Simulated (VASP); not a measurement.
# PrS (Fm-3m) in VASP: settings compared

One crystal, PrS, is run at these levels: PBE, PBEsol; tasks: single point.

All numbers are computed with VASP 6.6.1; they aren't measurements. Logs are shortened: lines on timing, memory, paths and dates and some standing lists are left out, and cuts for length are marked.

**1. The structure**

Symmetry: Fm-3m, No. 225, cubic system. The conventional cell has a = 5.807 Å, b = 5.807 Å, c = 5.807 Å, α = 90.00°, β = 90.00°, γ = 90.00°. Around Pr (site symmetry m-3m) lie 6 S at 2.90 Å. S (site symmetry m-3m) has 6 Pr at 2.90 Å as nearest neighbours.

The cell comes from a database or a generator and needn't be the stable form of this composition.

**2. Single point, PBE, collinear spin, typed start**

The input, INCAR:

```
SYSTEM = PrS
  PREC = Accurate
  ENCUT = 520
  EDIFF = 1E-6
  ISMEAR = -1
  SIGMA = 0.05
  LREAL = .FALSE.
  LASPH = .TRUE.
  NELM = 150
  ALGO = Normal
  ISIF = 2
  LWAVE = .FALSE.
  LCHARG = .TRUE.
  ISPIN = 2
  MAGMOM = 2 0
  LORBIT = 11
  LMAXMIX = 6
  GGA = PE
  LELF = .TRUE.
  LVHAR = .TRUE.
  NBANDS = 20
```

The input, KPOINTS:

```
Automatic mesh
0
G
  12 12 12
  0 0 0
```

The input, POSCAR:

```
PrS
1.0
    0.0000000000      2.9035880932      2.9035880932
    2.9035880932      0.0000000000      2.9035880932
    2.9035880932      2.9035880932      0.0000000000
Pr S
1 1
Direct
    0.0000000000      0.0000000000      0.0000000000
    0.5000000000      0.5000000000      0.5000000000
```

Potentials or basis: VASP PAW PBE potentials, release 64 (Pr, S).

Started as:

```bash
> cat potpaw_PBE.64/Pr/POTCAR potpaw_PBE.64/S/POTCAR > POTCAR
> mpirun -np 1 vasp_std > vasp.out
```

OUTCAR:

```text
SYSTEM = PrS
   PREC = Accurate
   ENCUT = 520
   EDIFF = 1E-6
   ISMEAR = -1
   LREAL = .FALSE.
   LASPH = .TRUE.
   NELM = 150
   ISIF = 2
   ISPIN = 2
   LORBIT = 11
   GGA = PE

 ion  position               nearest neighbor table
   1  0.000  0.000  0.000-   2 2.90   2 2.90   2 2.90   2 2.90   2 2.90   2 2.90
   2  0.500  0.500  0.500-   1 2.90   1 2.90   1 2.90   1 2.90   1 2.90   1 2.90

  LATTYP: Found a face centered cubic cell.
 ALAT       =     5.8071761864

  Lattice vectors:

 A1 = (   0.0000000000,   2.9035880932,   2.9035880932)
 A2 = (   2.9035880932,   0.0000000000,   2.9035880932)
 A3 = (   2.9035880932,   2.9035880932,   0.0000000000)

Analysis of symmetry for initial positions (statically):
=====================================================================
 Subroutine PRICEL returns:
 Original cell was already a primitive cell.

 Routine SETGRP: Setting up the symmetry group for a
 face centered cubic supercell.

 Subroutine GETGRP returns: Found 48 space group operations
 (whereof 48 operations were pure point group operations)
 out of a pool of 48 trial point group operations.

The static configuration has the point symmetry O_h .

Analysis of symmetry for dynamics (positions and initial velocities):
=====================================================================
 Subroutine PRICEL returns:
 Original cell was already a primitive cell.

 Routine SETGRP: Setting up the symmetry group for a
 face centered cubic supercell.

 Subroutine GETGRP returns: Found 48 space group operations
 (whereof 48 operations were pure point group operations)
 out of a pool of 48 trial point group operations.

The dynamic configuration has the point symmetry O_h .

Analysis of structural, dynamic, and magnetic symmetry:
=====================================================================
 Subroutine PRICEL returns:
 Original cell was already a primitive cell.

 Routine SETGRP: Setting up the symmetry group for a
 face centered cubic supercell.

 Subroutine GETGRP returns: Found 48 space group operations
 (whereof 48 operations were pure point group operations)
 out of a pool of 48 trial point group operations.

The overall configuration has the point symmetry O_h .

 Subroutine INISYM returns: Found 48 space group operations
 (whereof 48 operations are pure point group operations),
 and found     1 'primitive' translations

----------------------------------------------------------------------------------------

                                     Primitive cell

  volume of cell :      48.9593

  direct lattice vectors                    reciprocal lattice vectors
     0.000000000  2.903588093  2.903588093    -0.172200734  0.172200734  0.172200734
     2.903588093  0.000000000  2.903588093     0.172200734 -0.172200734  0.172200734
     2.903588093  2.903588093  0.000000000     0.172200734  0.172200734 -0.172200734

  length of vectors
     4.106293661  4.106293661  4.106293661     0.298260420  0.298260420  0.298260420

  position of ions in fractional coordinates (direct lattice)
     0.000000000  0.000000000  0.000000000
     0.500000000  0.500000000  0.500000000

  ion indices of the primitive-cell ions
   primitive index   ion index
                 1           1
                 2           2

----------------------------------------------------------------------------------------

 KPOINTS: Automatic mesh

Automatic generation of k-mesh.
 Grid dimensions read from file:
 generate k-points for:   12   12   12

 Generating k-lattice:

  Cartesian coordinates                     Fractional coordinates (reciprocal lattice)
    -0.014350061  0.014350061  0.014350061     0.083333333  0.000000000  0.000000000
     0.014350061 -0.014350061  0.014350061     0.000000000  0.083333333  0.000000000
     0.014350061  0.014350061 -0.014350061     0.000000000  0.000000000  0.083333333

  Length of vectors
     0.024855035  0.024855035  0.024855035

  Shift w.r.t. Gamma in fractional coordinates (k-lattice)
     0.000000000  0.000000000  0.000000000

 Subroutine IBZKPT returns following result:
 ===========================================

 Found     72 irreducible k-points:

 Following reciprocal coordinates:
            Coordinates               Weight
  0.000000  0.000000  0.000000      1.000000
  0.083333  0.000000  0.000000      8.000000
  0.166667  0.000000  0.000000      8.000000
  0.250000  0.000000  0.000000      8.000000
  0.333333  0.000000  0.000000      8.000000
  0.416667  0.000000  0.000000      8.000000
[... 16 lines left out ...]
  0.500000  0.166667  0.000000     24.000000
 -0.416667  0.166667  0.000000     24.000000
 [... further k-points ...]
   k-points           NKPTS =     72   k-points in BZ     NKDIM =     72   number of bands    NBANDS=     20
   number of dos      NEDOS =    301   number of ions     NIONS =      2
   total plane-waves  NPLWV =  32768
   dimension x,y,z NGX =    32 NGY =   32 NGZ =   32
   dimension x,y,z NGXF=    64 NGYF=   64 NGZF=   64
   ions per type =               1   1
   NGX,Y,Z   is equivalent  to a cutoff of  12.96, 12.96, 12.96 a.u.
   NGXF,Y,Z  is equivalent  to a cutoff of  25.91, 25.91, 25.91 a.u.
 SYSTEM =  PrS
   PREC   = accura    normal or accurate (medium, high low for compatibility)
   ISTART =      0    job   : 0-new  1-cont  2-samecut
   ICHARG =      2    charge: 1-file 2-atom 10-const
   ISPIN  =      2    spin polarized calculation?
   LNONCOLLINEAR =      F non collinear calculations
   LSORBIT =      F    spin-orbit coupling
   LASPH  =      T    aspherical Exc in radial PAW
   ENCUT  =  520.0 eV  38.22 Ry    6.18 a.u.   7.63  7.63  7.63*2*pi/ulx,y,z
   NELM   =    150;   NELMIN=  2; NELMDL= -5     # of ELM steps
   EDIFF  = 0.1E-05   stopping-criterion for ELM
   LREAL  =      F    real-space projection
   EDIFFG = 0.1E-04   stopping-criterion for IOM
   NSW    =      0    number of steps for IOM
   IBRION =     -1    ionic relax: 0-MD 1-quasi-New 2-CG
   NFREE  =      0    steps in history (QN), initial steepest desc. (CG)
   ISIF   =      2    stress and relaxation
   ISYM   =      2    0-nonsym 1-usesym 2-fastsym
   POTIM  = 0.5000    time-step for ionic-motion
   TEBEG  =    0.0;   TEEND  =   0.0 temperature during run
   PSTRESS=    0.0 pullay stress
   NELECT =      19.0000    total number of electrons
   NUPDOWN=      -1.0000    fix difference up-down
   EMIN   =  10.00;   EMAX   =-10.00  energy-range for DOS
   EFERMI =   0.00;   METHOD = LEGACY
   ISMEAR =    -1;   SIGMA  =   0.05  broadening in eV -4-tet -1-fermi 0-gaus
   EFERMI_NEDOS =   21; number of points for ismear=-14 and -15
   IALGO  =     38    algorithm
   IMIX   =      4    mixing-type and parameters
     AMIX     =   0.40;   BMIX     =  1.00
     AMIX_MAG =   1.60;   BMIX_MAG =  1.00
  volume/ion in A,a.u.               =      24.48       165.20
  Fermi-wavevector in a.u.,A,eV,Ry     =   1.194119  2.256558 19.400829  1.425921
  Thomas-Fermi vector in A             =   2.330117
   LORBIT       =     11    0 simple, 1 ext, 2 COOP (PROOUT), +10 PAW based schemes
   GGA     = PE    functional components
   LHFCALC =     F    Hartree Fock is set to
   AEXX    =    0.0000 exact exchange contribution
   IVDW    =     0    specifies the selected vdW correction
   LEPSILON=     F    determine dielectric tensor
   LRPA    =     F    only Hartree local field effects (RPA)
 spin polarized calculation
  energy-cutoff  :      520.00
  volume of cell :       48.96
 maximum number of plane-waves:      1363
   NGX = 15   NGY = 15   NGZ = 15

 number of electron      18.9999995 magnetization       2.4989840

 Free energy of the ion-electron system (eV)
  ---------------------------------------------------
  ext. energy  EPLUGINS =         0.00000000
  ---------------------------------------------------
  free energy    TOTEN  =       -13.99961192 eV

  energy without entropy =      -13.93734153  energy(sigma->0) =      -13.96847672

 E-fermi :   7.2880     XC(G=0): -10.2294

 val. band max:        7.2878204358   @ k =  -0.3333   0.3333   0.0000
 cond. band min:       7.2881746729   @ k =   0.1667   0.0000   0.0000
 fundamental gap:      0.0003542371
 Fermi energy:         7.2879581943

 spin component 1

 k-point     1 :       0.0000    0.0000    0.0000
  band No.  band energies     occupation
      1     -28.8262      1.00000
      2     -10.7335      1.00000
      3     -10.7335      1.00000
      4     -10.7335      1.00000
      5      -6.6300      1.00000
      6       4.1210      1.00000
[... 12 lines left out ...]
     19       8.5916      0.00000
     20       8.5916      0.00000

 k-point     2 :       0.0833    0.0000    0.0000
  band No.  band energies     occupation
      1     -28.8228      1.00000
      2     -10.8052      1.00000
      3     -10.7368      1.00000
      4     -10.7368      1.00000
      5      -6.5324      1.00000
      6       3.8604      1.00000
[... 12 lines left out ...]
     19       9.0843      0.00000
     20       9.0843      0.00000
[... 465 lines left out ...]
      3     -10.8808      1.00000
      4     -10.8247      1.00000
      5      -5.5829      1.00000
      6       1.9420      1.00000
[... 12 lines left out ...]
     19      11.7570      0.00000
     20      12.5769      0.00000

 k-point    24 :      -0.4167    0.1667    0.0000
  band No.  band energies     occupation
      1     -28.7721      1.00000
      2     -11.4945      1.00000
      3     -10.9048      1.00000
      4     -10.8072      1.00000
      5      -5.5334      1.00000
      6       1.8411      1.00000
[... 12 lines left out ...]
     19      11.8561      0.00000
     20      13.1378      0.00000

 [... further k-points ...]

 spin component 2

 k-point     1 :       0.0000    0.0000    0.0000
  band No.  band energies     occupation
      1     -27.7698      1.00000
      2      -9.9230      1.00000
      3      -9.9230      1.00000
      4      -9.9230      1.00000
      5      -6.6117      1.00000
      6       4.1945      1.00000
[... 12 lines left out ...]
     19       9.5628      0.00000
     20       9.5628      0.00000

 k-point     2 :       0.0833    0.0000    0.0000
  band No.  band energies     occupation
      1     -27.7662      1.00000
      2     -10.0113      1.00000
      3      -9.9262      1.00000
      4      -9.9262      1.00000
      5      -6.4997      1.00000
      6       3.9495      1.00000
[... 12 lines left out ...]
     19       9.6723      0.00000
     20       9.6753      0.00000
[... 465 lines left out ...]
      3     -10.0786      1.00000
      4     -10.0174      1.00000
      5      -5.4984      1.00000
      6       2.1229      1.00000
[... 12 lines left out ...]
     19      12.2776      0.00000
     20      12.9676      0.00000

 k-point    24 :      -0.4167    0.1667    0.0000
  band No.  band energies     occupation
      1     -27.7102      1.00000
      2     -10.8013      1.00000
      3     -10.1052      1.00000
      4      -9.9978      1.00000
      5      -5.4451      1.00000
      6       2.0174      1.00000
[... 12 lines left out ...]
     19      12.3286      0.00000
     20      13.5890      0.00000

 [... further k-points ...]

------------------------ aborting loop because EDIFF is reached ----------------------------------------

  FORCE on cell =-STRESS in cart. coord.  units (eV):
  Direction    XX          YY          ZZ          XY          YZ          ZX
  --------------------------------------------------------------------------------------
  -------------------------------------------------------------------------------------
  Total       -0.2271012     -0.2271012     -0.2271012     -0.0000000     -0.0000000      0.0000000
  in kB       -7.4318170     -7.4318170     -7.4318170     -0.0000000     -0.0000000      0.0000000
  external PRESSURE =      -7.4318170 kB  Pullay stress =       0.0000000 kB

 VOLUME and BASIS-vectors are now :
 -----------------------------------------------------------------------------
  energy-cutoff  :      520.00
  volume of cell :       48.96
      direct lattice vectors                 reciprocal lattice vectors
     0.000000000  2.903588093  2.903588093    -0.172200734  0.172200734  0.172200734
     2.903588093  0.000000000  2.903588093     0.172200734 -0.172200734  0.172200734
     2.903588093  2.903588093  0.000000000     0.172200734  0.172200734 -0.172200734

 POSITION                                       TOTAL-FORCE (eV/Angst)
 -----------------------------------------------------------------------------------
      0.00000      0.00000      0.00000         0.000000      0.000000      0.000000
      2.90359      2.90359      2.90359         0.000000      0.000000      0.000000
 -----------------------------------------------------------------------------------
    total drift:                                0.000000     -0.000000     -0.000000

  FREE ENERGIE OF THE ION-ELECTRON SYSTEM (eV)
  ---------------------------------------------------
  free  energy   TOTEN  =       -13.9996119216 eV

  energy  without entropy=      -13.9373415268  energy(sigma->0) =      -13.96847672

 total charge

# of ion       s       p       d       f       tot
--------------------------------------------------
    1        1.954   5.369   0.465   2.251  10.039
    2        1.321   2.435   0.000   0.000   3.756
--------------------------------------------------
tot          3.275   7.803   0.465   2.251  13.795

 magnetization (x)

# of ion       s       p       d       f       tot
--------------------------------------------------
    1       -0.019  -0.043   0.074   2.154   2.165
    2       -0.005  -0.043   0.000   0.000  -0.047
--------------------------------------------------
tot         -0.024  -0.086   0.074   2.154   2.118
```

It took 89 s on 1 thread of Intel Xeon 6975P-C (Granite Rapids), shared host; peak memory 0.28 GiB.

Results:

| Item | Value |
| --- | --- |
| Free energy | -13.9996 eV |
| Pressure | -0.7 GPa |
| Band gap on the k mesh | none (metal or under the smearing width) |
| Net moment | 2.50 μB per cell |
| Site moments | Pr +2.17; S -0.05 μB |
| Valence electrons inside the program's atomic spheres | Pr 10.04; S 3.76 |

Caveat: the magnetic or orbital state may not be the lowest; spin-orbit coupling is left out, which moves the levels of the heavy elements; without U or exact exchange the f levels are misplaced, which can shift volumes. With open d or f shells a metallic result of PBE can be an artefact of self-interaction; +U or a hybrid may open a gap.

**3. Single point, PBEsol, collinear spin, typed start**

The input, INCAR:

```
PREC = Accurate
ENCUT = 520
EDIFF = 1E-6
ISMEAR = -1
SIGMA = 0.05
LREAL = F
LASPH = T
NELM = 150
ALGO = Normal
ISIF = 2
LWAVE = F
LCHARG = F
ISPIN = 2
MAGMOM = 2 0
LORBIT = 11
LMAXMIX = 6
GGA = PS
NBANDS = 20
```

The input, KPOINTS:

```
Automatic mesh
0
Gamma
  12 12 12
```

POSCAR is that of step 2.

Potentials or basis: VASP PAW PBE potentials, release 64 (Pr, S).

Started as:

```bash
> cat potpaw_PBE.64/Pr/POTCAR potpaw_PBE.64/S/POTCAR > POTCAR
> mpirun -np 1 vasp_std > vasp.out
```

It took 86 s on 1 thread of Intel Xeon 6975P-C (Granite Rapids), shared host; peak memory 0.28 GiB.

It converged, with:

```
Free energy                                           : -14.7406 eV
Pressure                                              : -5.5 GPa
Band gap on the k mesh                                : none (metal or under the smearing width)
Net moment                                            : 2.50 μB per cell
Site moments                                          : Pr +2.14; S -0.05 μB
Valence electrons inside the program's atomic spheres : Pr 9.98; S 3.72
```

Levels at points of the mesh, in eV from the Fermi level:
Spin up:
| k point | band 8 | band 9 | band 10 | band 11 | band 12 | band 13 |
| --- | --- | --- | --- | --- | --- | --- |
| (0.00, 0.00, 0.00) | -3.09 | 0.06 | 0.06 | 0.06 | 0.19 | 0.32 |
| (0.50, 0.00, 0.00) | -4.50 | -0.19 | -0.19 | 0.03 | 0.07 | 0.29 |
| (0.50, 0.50, 0.00) | -3.26 | -1.75 | -0.13 | 0.04 | 0.04 | 0.22 |
Spin down:
```tsv
k point	band 6	band 7	band 8	band 9	band 10	band 11
(0.00, 0.00, 0.00)	-2.99	-2.99	-2.99	0.80	0.80	0.80
(0.50, 0.00, 0.00)	-5.58	-4.41	-4.41	1.04	1.42	1.42
(0.50, 0.50, 0.00)	-3.65	-3.13	-3.13	-1.28	1.38	1.59
```

Caveat: the magnetic or orbital state may not be the lowest; the PAW data sets were made with another functional, which shifts forces and pressure a little; spin-orbit coupling is left out, which moves the levels of the heavy elements; without U or exact exchange the f levels are misplaced, which can shift volumes. The state reached can hang on the start; a lower one may exist.
